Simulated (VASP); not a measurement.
# MnPt3 (Pm-3m) in VASP: further runs

The runs below take MnPt3 through single point, with r2SCAN.

All numbers are computed with VASP 6.6.1; they aren't measurements. Logs are shortened: lines on timing, memory, paths and dates and some standing lists are left out, and cuts for length are marked.

## Step 1: The cell of the first run

It takes space group Pm-3m (No. 221, cubic). Conventional cell: a = 3.986 Å, b = 3.986 Å, c = 3.986 Å, α = 90.00°, β = 90.00°, γ = 90.00°. Within 3.7 Å of Mn (site symmetry m-3m) lie 12 Pt at 2.82 Å. Pt (site symmetry 4/mmm) has 4 Mn at 2.82 Å and 8 Pt at 2.82 Å within 3.7 Å.

## Step 2: Single point, r2SCAN, collinear spin, ferromagnetic start (15.83 Å³/atom)

The input, POSCAR:

```
MnPt3
1.0
    3.9859110716      0.0000000000      0.0000000000
    0.0000000000      3.9859110716      0.0000000000
    0.0000000000      0.0000000000      3.9859110716
Mn Pt
1 3
Direct
    0.0000000000      0.0000000000      0.0000000000
    0.0000000000      0.5000000000      0.5000000000
    0.5000000000      0.0000000000      0.5000000000
    0.5000000000      0.5000000000      0.0000000000
```

The input, INCAR.step1:

```
PREC     = Accurate       # precision mode
ENCUT    = 520            # plane-wave cutoff, eV
ISMEAR   = 0              # smearing method
SIGMA    = 0.1            # smearing width, eV
LREAL    = False          # projectors in reciprocal space
LASPH    = True           # aspherical terms in the spheres
NELM     = 150            # most SCF steps
ISPIN    = 2              # spin polarisation
MAGMOM   = 4.46 0.21 0.21 0.21 # initial moments
LMAXMIX  = 4              # l up to which the mixer works
NBANDS   = 34             # bands
GGA      = PE             # functional
ALGO     = Normal         # electronic algorithm
EDIFF    = 1E-4           # SCF threshold, eV
LWAVE    = True           # write WAVECAR
LCHARG   = False          # write CHGCAR
```

The input, INCAR.step2:

```
PREC     = Accurate       # precision mode
ENCUT    = 520            # plane-wave cutoff, eV
EDIFF    = 1E-6           # SCF threshold, eV
ISMEAR   = 0              # smearing method
SIGMA    = 0.1            # smearing width, eV
LREAL    = False          # projectors in reciprocal space
LASPH    = True           # aspherical terms in the spheres
NELM     = 150            # most SCF steps
ALGO     = Normal         # electronic algorithm
ISIF     = 2              # what is computed and relaxed
LWAVE    = False          # write WAVECAR
LCHARG   = False          # write CHGCAR
ISPIN    = 2              # spin polarisation
MAGMOM   = 4.46 0.21 0.21 0.21 # initial moments
LORBIT   = 11             # projections on sites
LMAXMIX  = 4              # l up to which the mixer works
METAGGA  = R2SCAN         # meta-GGA
LMIXTAU  = True         
NBANDS   = 34             # bands
ISTART   = 1
```

The input, KPOINTS:

```
regular mesh
0
Gamma
  12 12 12
```

Potentials or basis: VASP PAW PBE potentials, release 64 (Mn_pv, Pt).

Launch:

```sh
$ cat potpaw_PBE.64/Mn_pv/POTCAR potpaw_PBE.64/Pt/POTCAR > POTCAR
$ cp INCAR.step1 INCAR
$ mpirun -np 1 vasp_std > vasp.out
$ cp INCAR.step2 INCAR
$ mpirun -np 1 vasp_std > vasp.out
```

OUTCAR:

```text
PREC = Accurate
   ENCUT = 520
   EDIFF = 1E-6
   ISMEAR = 0
   LREAL = False
   LASPH = True
   NELM = 150
   ISIF = 2
   ISPIN = 2
   LORBIT = 11
   METAGGA = R2SCAN
   ISTART = 1

 ion  position               nearest neighbor table
   1  0.000  0.000  0.000-   2 2.82   3 2.82   4 2.82   2 2.82   3 2.82   2 2.82   4 2.82   2 2.82
                             3 2.82   4 2.82   3 2.82   4 2.82
   2  0.000  0.500  0.500-   1 2.82   3 2.82   4 2.82   1 2.82   4 2.82   1 2.82   3 2.82   1 2.82
                             3 2.82   4 2.82   4 2.82   3 2.82
   3  0.500  0.000  0.500-   1 2.82   2 2.82   4 2.82   1 2.82   4 2.82   2 2.82   4 2.82   4 2.82
                             1 2.82   2 2.82   1 2.82   2 2.82
   4  0.500  0.500  0.000-   1 2.82   2 2.82   3 2.82   2 2.82   3 2.82   1 2.82   3 2.82   3 2.82
                             1 2.82   2 2.82   2 2.82   1 2.82

  LATTYP: Found a simple cubic cell.
 ALAT       =     3.9859110716

  Lattice vectors:

 A1 = (   3.9859110716,   0.0000000000,   0.0000000000)
 A2 = (   0.0000000000,   3.9859110716,   0.0000000000)
 A3 = (   0.0000000000,   0.0000000000,   3.9859110716)

Analysis of symmetry for initial positions (statically):
=====================================================================
 Subroutine PRICEL returns:
 Original cell was already a primitive cell.

 Routine SETGRP: Setting up the symmetry group for a
 simple cubic supercell.

 Subroutine GETGRP returns: Found 48 space group operations
 (whereof 48 operations were pure point group operations)
 out of a pool of 48 trial point group operations.

The static configuration has the point symmetry O_h .

Analysis of symmetry for dynamics (positions and initial velocities):
=====================================================================
 Subroutine PRICEL returns:
 Original cell was already a primitive cell.

 Routine SETGRP: Setting up the symmetry group for a
 simple cubic supercell.

 Subroutine GETGRP returns: Found 48 space group operations
 (whereof 48 operations were pure point group operations)
 out of a pool of 48 trial point group operations.

The dynamic configuration has the point symmetry O_h .

Analysis of structural, dynamic, and magnetic symmetry:
=====================================================================
 Subroutine PRICEL returns:
 Original cell was already a primitive cell.

 Routine SETGRP: Setting up the symmetry group for a
 simple cubic supercell.

 Subroutine GETGRP returns: Found 48 space group operations
 (whereof 48 operations were pure point group operations)
 out of a pool of 48 trial point group operations.
[... 134 lines left out ...]
   LEPSILON=     F    determine dielectric tensor
   LRPA    =     F    only Hartree local field effects (RPA)
 spin polarized calculation
 Gauss-broadening in eV      SIGMA  =   0.10
  energy-cutoff  :      520.00
  volume of cell :       63.33
 maximum number of plane-waves:      1743
 NGX is ok and might be reduce to    30
   NGX = 15   NGY = 15   NGZ = 15

 number of electron      43.0000031 magnetization       4.6831955

 Free energy of the ion-electron system (eV)
  ---------------------------------------------------
  ext. energy  EPLUGINS =         0.00000000
  ---------------------------------------------------
  free energy    TOTEN  =      -171.27960894 eV

  energy without entropy =     -171.26286958  energy(sigma->0) =     -171.27123926

 E-fermi :   9.1768     XC(G=0): -13.8855

 val. band max:        9.1766463984   @ k =   0.4167   0.3333   0.3333
 cond. band min:       9.1786269936   @ k =   0.3333   0.3333   0.3333
 fundamental gap:      0.0019805952
 Fermi energy:         9.1767516577

 spin component 1

 k-point     1 :       0.0000    0.0000    0.0000
  band No.  band energies     occupation
      1     -43.1655      1.00000
      2     -43.1655      1.00000
      3     -43.1655      1.00000
      4      -0.2211      1.00000
      5       2.6696      1.00000
      6       3.0686      1.00000
[... 853 lines left out ...]
     32      20.8377      0.00000
     33      22.2471      0.00000

 [... further k-points ...]

 spin component 2

 k-point     1 :       0.0000    0.0000    0.0000
  band No.  band energies     occupation
      1     -37.3991      1.00000
      2     -37.3991      1.00000
      3     -37.3991      1.00000
      4      -0.2259      1.00000
      5       2.7806      1.00000
      6       3.5826      1.00000
[... 853 lines left out ...]
     32      21.3848      0.00000
     33      22.9488      0.00000

 [... further k-points ...]

 [bands above 33 left out]

------------------------ aborting loop because EDIFF is reached ----------------------------------------

  FORCE on cell =-STRESS in cart. coord.  units (eV):
  Direction    XX          YY          ZZ          XY          YZ          ZX
  --------------------------------------------------------------------------------------
  -------------------------------------------------------------------------------------
  Total       -4.3697084     -4.3697084     -4.3697084      0.0000000      0.0000000      0.0000000
  in kB     -110.5554680   -110.5554680   -110.5554680      0.0000000      0.0000000      0.0000000
  external PRESSURE =    -110.5554680 kB  Pullay stress =       0.0000000 kB

 VOLUME and BASIS-vectors are now :
 -----------------------------------------------------------------------------
  energy-cutoff  :      520.00
  volume of cell :       63.33
      direct lattice vectors                 reciprocal lattice vectors
     3.985911072  0.000000000  0.000000000     0.250883671  0.000000000  0.000000000
     0.000000000  3.985911072  0.000000000     0.000000000  0.250883671  0.000000000
     0.000000000  0.000000000  3.985911072     0.000000000  0.000000000  0.250883671

 POSITION                                       TOTAL-FORCE (eV/Angst)
 -----------------------------------------------------------------------------------
      0.00000      0.00000      0.00000         0.000000      0.000000      0.000000
      0.00000      1.99296      1.99296         0.000000      0.000000      0.000000
      1.99296      0.00000      1.99296         0.000000      0.000000      0.000000
      1.99296      1.99296      0.00000         0.000000      0.000000      0.000000
 -----------------------------------------------------------------------------------
    total drift:                                0.000000      0.000000     -0.000000

  FREE ENERGIE OF THE ION-ELECTRON SYSTEM (eV)
  ---------------------------------------------------
  free  energy   TOTEN  =      -171.2796089405 eV

  energy  without entropy=     -171.2628695795  energy(sigma->0) =     -171.27123926

 total charge

# of ion       s       p       d       tot
------------------------------------------
    1        0.285   6.210   4.891  11.386
    2        0.647   0.539   8.032   9.219
    3        0.647   0.539   8.032   9.219
    4        0.647   0.539   8.032   9.219
--------------------------------------------------
tot          2.227   7.828  28.987  39.042

 magnetization (x)

# of ion       s       p       d       tot
------------------------------------------
    1        0.021   0.031   4.068   4.120
    2       -0.024  -0.044   0.226   0.158
    3       -0.024  -0.044   0.226   0.158
    4       -0.024  -0.044   0.226   0.158
--------------------------------------------------
tot         -0.050  -0.102   4.746   4.594
```

OUTCAR.step1:

```text
PREC = Accurate
   ENCUT = 520
   ISMEAR = 0
   LREAL = False
   LASPH = True
[... 1983 lines left out ...]
      0.00000      0.00000      0.00000         0.000000      0.000000      0.000000
      0.00000      1.99296      1.99296         0.000000      0.000000      0.000000
      1.99296      0.00000      1.99296         0.000000      0.000000      0.000000
      1.99296      1.99296      0.00000         0.000000      0.000000      0.000000
 -----------------------------------------------------------------------------------
    total drift:                                0.000000      0.000000     -0.000000

  FREE ENERGIE OF THE ION-ELECTRON SYSTEM (eV)
  ---------------------------------------------------
  free  energy   TOTEN  =       -28.6292491960 eV

  energy  without entropy=      -28.6105340134  energy(sigma->0) =      -28.61989160
```

Run time: 7.2 min. Hardware: 1 thread of Intel Xeon 6975P-C (Granite Rapids), shared host; peak memory 0.39 GiB.

What came out:

```
Free energy                                           : -171.2796 eV
Pressure                                              : -11.1 GPa
Net moment                                            : 4.68 μB per cell
Site moments                                          : Mn +4.12; Pt +0.16 μB
Valence electrons inside the program's atomic spheres : Mn 11.39; Pt 9.22
```

Caveat: the cell stands under tension; the PAW data sets were made with another functional, which shifts forces and pressure a little; spin-orbit coupling is left out, which moves the levels of the heavy elements.

## Step 3: Single point, r2SCAN, collinear spin, ferromagnetic start (13.14 Å³/atom)

This run uses another cell than the first one, of 13.14 Å³/atom.

The input, POSCAR:

```
MnPt3
1.0
    3.7461618836      0.0000000000      0.0000000000
    0.0000000000      3.7461618836      0.0000000000
    0.0000000000      0.0000000000      3.7461618836
Mn Pt
1 3
Direct
    0.0000000000      0.0000000000      0.0000000000
    0.0000000000      0.5000000000      0.5000000000
    0.5000000000      0.0000000000      0.5000000000
    0.5000000000      0.5000000000      0.0000000000
```

INCAR.step1: that of step 2 with these lines changed.

```diff
@@ -4,4 +4,4 @@
 SIGMA    = 0.1            # smearing width, eV
-LREAL    = False          # projectors in reciprocal space
-LASPH    = True           # aspherical terms in the spheres
+LREAL    = F              # projectors in reciprocal space
+LASPH    = T              # aspherical terms in the spheres
 NELM     = 150            # most SCF steps
@@ -14,3 +14,3 @@
 EDIFF    = 1E-4           # SCF threshold, eV
-LWAVE    = True           # write WAVECAR
-LCHARG   = False          # write CHGCAR
+LWAVE    = T              # write WAVECAR
+LCHARG   = F              # write CHGCAR
```

The input, INCAR.step2:

```
PREC     = Accurate       # precision mode
ENCUT    = 520            # plane-wave cutoff, eV
EDIFF    = 1E-6           # SCF threshold, eV
ISMEAR   = 0              # smearing method
SIGMA    = 0.1            # smearing width, eV
LREAL    = F              # projectors in reciprocal space
LASPH    = T              # aspherical terms in the spheres
NELM     = 150            # most SCF steps
ALGO     = Normal         # electronic algorithm
ISIF     = 2              # what is computed and relaxed
LWAVE    = F              # write WAVECAR
LCHARG   = T              # write CHGCAR
ISPIN    = 2              # spin polarisation
MAGMOM   = 4.46 0.21 0.21 0.21 # initial moments
LORBIT   = 11             # projections on sites
LMAXMIX  = 4              # l up to which the mixer works
METAGGA  = R2SCAN         # meta-GGA
LMIXTAU  = T            
LELF     = T              # ELF
LVHAR    = T            
NBANDS   = 34             # bands
ISTART   = 1
```

KPOINTS is that of step 2.

Potentials or basis: VASP PAW PBE potentials, release 64 (Mn_pv, Pt).

Launch:

```sh
$ cat potpaw_PBE.64/Mn_pv/POTCAR potpaw_PBE.64/Pt/POTCAR > POTCAR
$ cp INCAR.step1 INCAR
$ mpirun -np 1 vasp_std > vasp.out
$ cp INCAR.step2 INCAR
$ mpirun -np 1 vasp_std > vasp.out
```

Run time: 6.6 min. Hardware: 1 thread of Intel Xeon 6975P-C (Granite Rapids), shared host; peak memory 0.34 GiB.

The run converged. Its results:

```
Free energy                                           : -170.5690 eV
Pressure                                              : 42.1 GPa
Net moment                                            : 4.37 μB per cell
Site moments                                          : Mn +3.84; Pt +0.14 μB
Valence electrons inside the program's atomic spheres : Mn 11.68; Pt 9.70
```

Levels at points of the mesh, in eV from the Fermi level:
Spin up:
```
           k point  band 19  band 20  band 21  band 22  band 23  band 24  band 25  band 26  band 27  band 28
(0.00, 0.00, 0.00)    -0.43    -0.43     0.09     0.71     0.71     0.71     1.82     1.82     1.82    10.11
(0.50, 0.00, 0.00)    -2.54    -2.47    -2.46    -1.64    -1.06    -0.45     0.72     8.55     8.55     8.84
(0.50, 0.50, 0.00)    -2.85    -2.24    -2.24    -2.20    -1.99     0.72     1.75     2.41     2.41    11.95
(0.50, 0.50, 0.50)    -0.73    -0.73    -0.73    -0.64    -0.64    -0.57     0.13     0.13     0.13     6.50
```
Spin down:
| k point | band 15 | band 16 | band 17 | band 18 | band 19 | band 20 | band 21 | band 22 | band 23 | band 24 |
| --- | --- | --- | --- | --- | --- | --- | --- | --- | --- | --- |
| (0.00, 0.00, 0.00) | -1.21 | 0.37 | 1.04 | 1.04 | 1.04 | 1.89 | 1.89 | 1.89 | 2.98 | 2.98 |
| (0.50, 0.00, 0.00) | -3.19 | -2.43 | -2.43 | -2.31 | -0.88 | 1.05 | 1.26 | 1.26 | 2.02 | 2.39 |
| (0.50, 0.50, 0.00) | -3.13 | -3.13 | -3.06 | -1.93 | -1.86 | -1.52 | 1.71 | 1.71 | 2.11 | 2.70 |
| (0.50, 0.50, 0.50) | -2.51 | -0.74 | -0.74 | -0.74 | -0.74 | 0.43 | 0.43 | 0.43 | 2.61 | 2.61 |

Caveat: the cell stands under pressure; the PAW data sets were made with another functional, which shifts forces and pressure a little; spin-orbit coupling is left out, which moves the levels of the heavy elements.
